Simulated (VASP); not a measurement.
# Cu7Si2 (P1) in VASP: single point with r2SCAN

Aim: the single point of Cu7Si2 with r2SCAN.

Everything below comes from runs of VASP 6.6.1. Logs are shortened: lines on timing, memory, paths and dates and some standing lists are left out, and cuts for length are marked.

**1. The cell of the first run**

The typed cell holds 36 atoms: a = 8.170 Å, b = 8.170 Å, c = 7.587 Å, α = 90.00°, β = 90.00°, γ = 120.00°.

**2. Single point, r2SCAN (atoms moved at random)**

INCAR reads:

```
METAGGA = R2SCAN
ISMEAR = 1
SIGMA = 0.1
LWAVE = False
LCHARG = False
ISIF = 2
ISYM = 0
PREC = Accurate
LASPH = True
LREAL = False
ALGO = Normal
EDIFF = 1E-7
NELM = 120
GGA_COMPAT = False
ENCUT = 590
LMIXTAU = True
```

KPOINTS reads:

```
k-points
0
Gamma
  1 1 1
```

POSCAR reads:

```
Cu7Si2
1.0
    8.1695362484      0.0000000000      0.0000000000
   -4.0847681242      7.0750259282      0.0000000000
    0.0000000000      0.0000000000      7.5873940000
Cu Si
28 8
Direct
   -0.0023180000      0.0014190000     -0.0011370000
   -0.0082200000      0.4905110000     -0.0028030000
    0.5048570000      0.0051260000      0.0063300000
    0.5038540000      0.5009040000      0.0064310000
    0.0002240000     -0.0072160000      0.6678860000
    0.0068300000      0.5016580000      0.6720500000
    0.5014620000     -0.0021360000      0.6669000000
    0.4974900000      0.5007160000      0.6667750000
   -0.0035970000     -0.0005090000      0.3299620000
   -0.0052400000      0.4969490000      0.3349000000
    0.5054860000     -0.0001150000      0.3380180000
    0.4989240000      0.4981220000      0.3289080000
    0.3302530000      0.1631310000      0.5017650000
    0.3316790000      0.6691830000      0.4991920000
    0.8330450000      0.1655710000      0.5104840000
    0.8297170000      0.6680280000      0.5054480000
    0.1667860000      0.3309200000      0.4932840000
    0.1620650000      0.8352910000      0.4863040000
    0.6717140000      0.3341560000      0.4960670000
    0.6656440000      0.8323660000      0.4998370000
    0.3307500000      0.1633980000      0.8371540000
    0.3318330000      0.6625730000      0.8462910000
    0.8309520000      0.1685940000      0.8457070000
    0.8334640000      0.6600320000      0.8485600000
    0.1665190000      0.3339060000      0.1501060000
    0.1594220000      0.8293330000      0.1587010000
    0.6637390000      0.3322680000      0.1538050000
    0.6627560000      0.8321490000      0.1652480000
    0.3372460000      0.1682450000      0.1876960000
    0.3257250000      0.6603430000      0.1921150000
    0.8395240000      0.1650410000      0.1861010000
    0.8329120000      0.6693310000      0.1888910000
    0.1617180000      0.3267720000      0.8055400000
    0.1688650000      0.8301870000      0.8134720000
    0.6664810000      0.3322220000      0.8078180000
    0.6631730000      0.8341850000      0.8107100000
```

Potentials or basis: VASP PAW PBE potentials, release 64 (Cu, Si).

Started as:

```console
$ cat potpaw_PBE.64/Cu/POTCAR potpaw_PBE.64/Si/POTCAR > POTCAR
$ mpirun -np 8 vasp_std > vasp.out
```

OUTCAR:

```text
METAGGA = R2SCAN
   ISMEAR = 1
   ISIF = 2
   ISYM = 0
   PREC = Accurate
   LASPH = True
   LREAL = False
   EDIFF = 1E-7
   NELM = 120
   ENCUT = 590

 ion  position               nearest neighbor table
   1  0.998  0.001  0.999-   9 2.51   5 2.51  25 2.62  23 2.63  26 2.66  21 2.66  24 2.67  31 2.68
                            28 2.68  33 2.73  32 2.76  36 2.76  29 2.80  34 2.80
   2  0.992  0.491  0.997-   6 2.47  23 2.55  10 2.56  24 2.58  27 2.61  25 2.62  22 2.66  26 2.69
                            35 2.71  31 2.71  33 2.77  34 2.78  30 2.79  32 2.80
   3  0.505  0.005  0.006-  11 2.52  27 2.57   7 2.58  23 2.61  28 2.63  21 2.68  26 2.70  22 2.71
                            29 2.71  31 2.73  35 2.76  36 2.76  34 2.79  30 2.82
   4  0.504  0.501  0.006-  12 2.45   8 2.58  27 2.58  24 2.62  25 2.62  28 2.64  22 2.66  32 2.71
                            21 2.71  29 2.73  30 2.77  35 2.79  36 2.79  33 2.86
   5  0.000  0.993  0.668-   1 2.51   9 2.57  33 2.58  34 2.59  16 2.61  36 2.62  18 2.65  13 2.65
                            21 2.67  15 2.69  20 2.69  24 2.72  17 2.73  23 2.79
   6  0.007  0.502  0.672-   2 2.47  33 2.54  10 2.56  34 2.56  35 2.62  14 2.65  22 2.65  15 2.68
                            23 2.70  24 2.70  17 2.70  19 2.72  16 2.74  18 2.75
   7  0.501  0.998  0.667-  11 2.50  36 2.55   3 2.58  35 2.60  34 2.60  15 2.63  14 2.65  20 2.65
                            13 2.69  23 2.70  21 2.71  19 2.71  22 2.73  18 2.77
   8  0.497  0.501  0.667-  12 2.56   4 2.58  33 2.60  36 2.60  35 2.62  16 2.65  20 2.67  17 2.68
                            14 2.69  22 2.69  13 2.70  21 2.71  19 2.74  24 2.75
   9  0.996  0.999  0.330-   1 2.51  31 2.53   5 2.57  32 2.57  18 2.62  29 2.64  17 2.65  28 2.67
                            20 2.67  26 2.69  16 2.70  13 2.70  15 2.70  25 2.73
  10  0.995  0.497  0.335-   6 2.56   2 2.56  30 2.58  19 2.59  31 2.61  32 2.61  18 2.66  17 2.68
                            14 2.69  15 2.70  26 2.71  16 2.71  27 2.72  25 2.75
  11  0.505  1.000  0.338-   7 2.50   3 2.52  20 2.62  31 2.63  29 2.64  14 2.64  30 2.65  28 2.65
                            19 2.65  15 2.66  18 2.68  13 2.70  27 2.74
  12  0.499  0.498  0.329-   4 2.45   8 2.56  29 2.57  30 2.59  32 2.59  17 2.66  28 2.67  27 2.69
                            16 2.70  20 2.70  19 2.70  13 2.71  25 2.72  14 2.72
  13  0.330  0.163  0.502-  18 2.32  17 2.34  29 2.38  19 2.42  21 2.54   5 2.65   7 2.69   8 2.70
                             9 2.70  11 2.70  12 2.71
  14  0.332  0.669  0.499-  30 2.33  20 2.36  18 2.38  17 2.39  22 2.63  11 2.64   6 2.65   7 2.65
                             8 2.69  10 2.69  12 2.72
  15  0.833  0.166  0.510-  19 2.34  20 2.36  17 2.36  31 2.46  23 2.54   7 2.63  11 2.66   6 2.68
                             5 2.69  10 2.70   9 2.70
  16  0.830  0.668  0.505-  20 2.32  18 2.36  19 2.36  32 2.40  24 2.60   5 2.61   8 2.65   9 2.70
                            12 2.70  10 2.71   6 2.74
  17  0.167  0.331  0.493-  13 2.34  15 2.36  33 2.37  14 2.39  25 2.60   9 2.65  12 2.66  10 2.68
                             8 2.68   6 2.70   5 2.73
  18  0.162  0.835  0.486-  13 2.32  16 2.36  14 2.38  34 2.48  26 2.49   9 2.62   5 2.65  10 2.66
                            11 2.68   6 2.75   7 2.77
  19  0.672  0.334  0.496-  15 2.34  16 2.36  35 2.37  13 2.42  10 2.59  27 2.60  11 2.65  12 2.70
                             7 2.71   6 2.72   8 2.74
  20  0.666  0.832  0.500-  16 2.32  15 2.36  36 2.36  14 2.36  28 2.54  11 2.62   7 2.65   8 2.67
                             9 2.67   5 2.69  12 2.70
  21  0.331  0.163  0.837-  33 2.36  34 2.36  35 2.39  13 2.54   1 2.66  29 2.66   5 2.67   3 2.68
                             7 2.71   4 2.71   8 2.71
  22  0.332  0.663  0.846-  34 2.35  36 2.36  33 2.40  30 2.62  14 2.63   6 2.65   4 2.66   2 2.66
                             8 2.69   3 2.71   7 2.73
  23  0.831  0.169  0.846-  35 2.34  33 2.36  36 2.38  15 2.54   2 2.55  31 2.58   3 2.61   1 2.63
                             7 2.70   6 2.70   5 2.79
  24  0.833  0.660  0.849-  35 2.34  34 2.39  36 2.45   2 2.58  32 2.58  16 2.60   4 2.62   1 2.67
                             6 2.70   5 2.72   8 2.75
  25  0.167  0.334  0.150-  31 2.33  30 2.33  29 2.40  17 2.60  33 2.61   2 2.62   1 2.62   4 2.62
                            12 2.72   9 2.73  10 2.75
  26  0.159  0.829  0.159-  32 2.32  30 2.39  29 2.41  18 2.49  34 2.62   1 2.66   9 2.69   2 2.69
                             3 2.70  10 2.71
  27  0.664  0.332  0.154-  29 2.32  32 2.40  31 2.44   3 2.57   4 2.58  19 2.60   2 2.61  35 2.63
                            12 2.69  10 2.72  11 2.74
  28  0.663  0.832  0.165-  31 2.36  32 2.36  30 2.39  20 2.54   3 2.63   4 2.64  11 2.65  12 2.67
                             9 2.67   1 2.68  36 2.69
  29  0.337  0.168  0.188-  27 2.32  13 2.38  25 2.40  26 2.41  12 2.57  11 2.64   9 2.64  21 2.66
                             3 2.71   4 2.73   1 2.80
  30  0.326  0.660  0.192-  14 2.33  25 2.33  26 2.39  28 2.39  10 2.58  12 2.59  22 2.62  11 2.65
                             4 2.77   2 2.79   3 2.82
  31  0.840  0.165  0.186-  25 2.33  28 2.36  27 2.44  15 2.46   9 2.53  23 2.58  10 2.61  11 2.63
                             1 2.68   2 2.71   3 2.73
  32  0.833  0.669  0.189-  26 2.32  28 2.36  27 2.40  16 2.40   9 2.57  24 2.58  12 2.59  10 2.61
                             4 2.71   1 2.76   2 2.80
  33  0.162  0.327  0.806-  23 2.36  21 2.36  17 2.37  22 2.40   6 2.54   5 2.58   8 2.60  25 2.61
                             1 2.73   2 2.77   4 2.86
  34  0.169  0.830  0.813-  22 2.35  21 2.36  24 2.39  18 2.48   6 2.56   5 2.59   7 2.60  26 2.62
                             2 2.78   3 2.79   1 2.80
  35  0.666  0.332  0.808-  23 2.34  24 2.34  19 2.37  21 2.39   7 2.60   8 2.62   6 2.62  27 2.63
                             2 2.71   3 2.76   4 2.79
  36  0.663  0.834  0.811-  20 2.36  22 2.36  23 2.38  24 2.45   7 2.55   8 2.60   5 2.62  28 2.69
                             3 2.76   1 2.76   4 2.79

[... 127 lines left out ...]
   dimension x,y,z NGXF=   140 NGYF=  140 NGZF=  120
   ions per type =              28   8
   NGX,Y,Z   is equivalent  to a cutoff of  14.24, 14.24, 13.15 a.u.
   NGXF,Y,Z  is equivalent  to a cutoff of  28.49, 28.49, 26.29 a.u.
 SYSTEM =  unknown system
   PREC   = accura    normal or accurate (medium, high low for compatibility)
   ISTART =      0    job   : 0-new  1-cont  2-samecut
   ICHARG =      2    charge: 1-file 2-atom 10-const
   ISPIN  =      1    spin polarized calculation?
   LNONCOLLINEAR =      F non collinear calculations
   LSORBIT =      F    spin-orbit coupling
   LASPH  =      T    aspherical Exc in radial PAW
   ENCUT  =  590.0 eV  43.36 Ry    6.59 a.u.  16.18 16.18 15.03*2*pi/ulx,y,z
   NELM   =    120;   NELMIN=  2; NELMDL= -5     # of ELM steps
   EDIFF  = 0.1E-06   stopping-criterion for ELM
   LREAL  =      F    real-space projection
   EDIFFG = 0.1E-05   stopping-criterion for IOM
   NSW    =      0    number of steps for IOM
   IBRION =     -1    ionic relax: 0-MD 1-quasi-New 2-CG
   NFREE  =      0    steps in history (QN), initial steepest desc. (CG)
   ISIF   =      2    stress and relaxation
   ISYM   =      0    0-nonsym 1-usesym 2-fastsym
   POTIM  = 0.5000    time-step for ionic-motion
   TEBEG  =    0.0;   TEEND  =   0.0 temperature during run

   SCALEE = 1.0000    scale energy and forces
   PSTRESS=    0.0 pullay stress
   NELECT =     340.0000    total number of electrons
   NUPDOWN=      -1.0000    fix difference up-down
   EMIN   =  10.00;   EMAX   =-10.00  energy-range for DOS
   EFERMI =   0.00;   METHOD = LEGACY
   ISMEAR =     1;   SIGMA  =   0.10  broadening in eV -4-tet -1-fermi 0-gaus
   EFERMI_NEDOS =   21; number of points for ismear=-14 and -15
   IALGO  =     38    algorithm
   IMIX   =      4    mixing-type and parameters
     AMIX     =   0.40;   BMIX     =  1.00
     AMIX_MAG =   1.60;   BMIX_MAG =  1.00
  volume/ion in A,a.u.               =      12.18        82.21
  Fermi-wavevector in a.u.,A,eV,Ry     =   1.503933  2.842021 30.773848  2.261814
  Thomas-Fermi vector in A             =   2.614978
   LORBIT       =      0    0 simple, 1 ext, 2 COOP (PROOUT), +10 PAW based schemes
   METAGGA = R2SCAN    functional components
   LHFCALC =     F    Hartree Fock is set to
   AEXX    =    0.0000 exact exchange contribution
   IVDW    =     0    specifies the selected vdW correction
   LEPSILON=     F    determine dielectric tensor
   LRPA    =     F    only Hartree local field effects (RPA)

   CSHIFT  =0.1000    complex shift for real part using Kramers Kronig

   OMEGAMAX=  -1.0    maximum frequency
 non-spin polarized calculation
 Methfessel and Paxton  Order N= 1 SIGMA  =   0.10
  energy-cutoff  :      590.00
  volume of cell :      438.55
 maximum number of plane-waves:     14215
 NGX is ok and might be reduce to    70
   NGX = 33   NGY = 33   NGZ = 31

 number of electron     340.0000036 magnetization

 Free energy of the ion-electron system (eV)
  ---------------------------------------------------
  ext. energy  EPLUGINS =         0.00000000
  ---------------------------------------------------
  free energy    TOTEN  =      -365.35213360 eV

  energy without entropy =     -365.29644492  energy(sigma->0) =     -365.33357070

 E-fermi :   9.7980     XC(G=0): -13.3676

 val. band max:        9.7190029514   @ k =   0.0000   0.0000   0.0000
 cond. band min:       9.8071122391   @ k =   0.0000   0.0000   0.0000
 fundamental gap:      0.0881092877
 Fermi energy:         9.7979626350

 k-point     1 :       0.0000    0.0000    0.0000
  band No.  band energies     occupation
      1      -3.6274      2.00000
      2      -1.7512      2.00000
      3      -1.3811      2.00000
      4      -1.3408      2.00000
      5      -1.3028      2.00000
      6      -0.8725      2.00000
[... 174 lines left out ...]
    181      10.8216     -0.00000
    182      10.8570     -0.00000
 [bands above 182 left out]

------------------------ aborting loop because EDIFF is reached ----------------------------------------

  FORCE on cell =-STRESS in cart. coord.  units (eV):
  Direction    XX          YY          ZZ          XY          YZ          ZX
  --------------------------------------------------------------------------------------
  -------------------------------------------------------------------------------------
  Total       -5.3622961     -8.5353578     18.7053389      0.5429871      0.7264734     -0.2286576
  in kB      -19.5903997    -31.1827375     68.3373425      1.9837275      2.6540690     -0.8353685
  external PRESSURE =       5.8547351 kB  Pullay stress =       0.0000000 kB

 VOLUME and BASIS-vectors are now :
 -----------------------------------------------------------------------------
  energy-cutoff  :      590.00
  volume of cell :      438.55
      direct lattice vectors                 reciprocal lattice vectors
     8.169536248  0.000000000  0.000000000     0.122405969  0.070671119  0.000000000
    -4.084768124  7.075025928  0.000000000     0.000000000  0.141342238  0.000000000
     0.000000000  0.000000000  7.587394000     0.000000000  0.000000000  0.131797558

 POSITION                                       TOTAL-FORCE (eV/Angst)
 -----------------------------------------------------------------------------------
      8.14480      0.01004      7.57877        -0.028345     -0.029033     -0.037001
      6.09876      3.47038      7.56613         0.073281      0.116897      0.239539
      4.10351      0.03627      0.04803        -0.090286     -0.106474     -0.076041
      2.07018      3.54391      0.04879        -0.053043      0.035883     -0.297077
     -4.05346      7.02397      5.06751        -0.120834      0.128002      0.475296
     -1.99336      3.54924      5.09911        -0.166992     -0.051441      0.211151
[... 28 lines left out ...]
      4.08779      2.35048      6.12923        -0.150227     -0.073528     -0.055393
      2.01036      5.90188      6.15118         0.211469     -0.167374     -0.020428
 -----------------------------------------------------------------------------------
    total drift:                                0.014543      0.013903      0.001091

  FREE ENERGIE OF THE ION-ELECTRON SYSTEM (eV)
  ---------------------------------------------------
  free  energy   TOTEN  =      -365.3521335962 eV

  energy  without entropy=     -365.2964449181  energy(sigma->0) =     -365.33357070
```

Run time: 2.3 min. Hardware: 8 MPI ranks of AMD EPYC 9R45 (Zen 5), shared host; peak memory 0.24 GiB.

Results:

* Free energy: -365.3521 eV
* Pressure: 0.6 GPa
* Largest force: 0.788 eV/Å
* Band gap on the k mesh: zero (filled and empty bands touch)

Forces in eV/Å, atoms in the order of the input:
```
Cu  -0.028 -0.029 -0.037
Cu   0.073  0.117  0.240
Cu  -0.090 -0.106 -0.076
Cu  -0.053  0.036 -0.297
Cu  -0.121  0.128  0.475
Cu  -0.167 -0.051  0.211
Cu  -0.194  0.025  0.711
Cu   0.068 -0.117  0.589
Cu   0.051  0.044 -0.416
Cu   0.096  0.011 -0.582
Cu  -0.150  0.052 -0.683
Cu   0.008  0.045 -0.223
Cu   0.276  0.270  0.106
Cu  -0.022 -0.092  0.323
Cu   0.144  0.014 -0.057
Cu   0.163 -0.189  0.107
Cu  -0.043  0.184 -0.159
Cu   0.129 -0.238  0.241
Cu  -0.344 -0.009 -0.100
Cu  -0.099  0.004 -0.136
Cu   0.118  0.055 -0.508
Cu  -0.025 -0.100 -0.525
Cu   0.138 -0.211 -0.623
Cu  -0.205  0.282 -0.627
Cu   0.262 -0.060  0.591
Cu   0.276  0.141  0.296
Cu   0.453  0.169  0.622
Cu  -0.039 -0.094  0.433
Si  -0.065 -0.125  0.186
Si  -0.136  0.269 -0.122
Si  -0.355 -0.035  0.379
Si  -0.349 -0.071  0.181
Si   0.174 -0.075 -0.093
Si  -0.008  0.000 -0.350
Si  -0.150 -0.074 -0.055
Si   0.211 -0.167 -0.020
```

Caveat: the k points lie up to 0.89 Å⁻¹ apart, too coarse for converged energies, forces and pressures; the cell differs from its parent crystal (atoms moved at random); the PAW data sets were made with another functional, which shifts forces and pressure a little.

The gap in the log of VASP goes by the Fermi energy; the results here count the filled bands.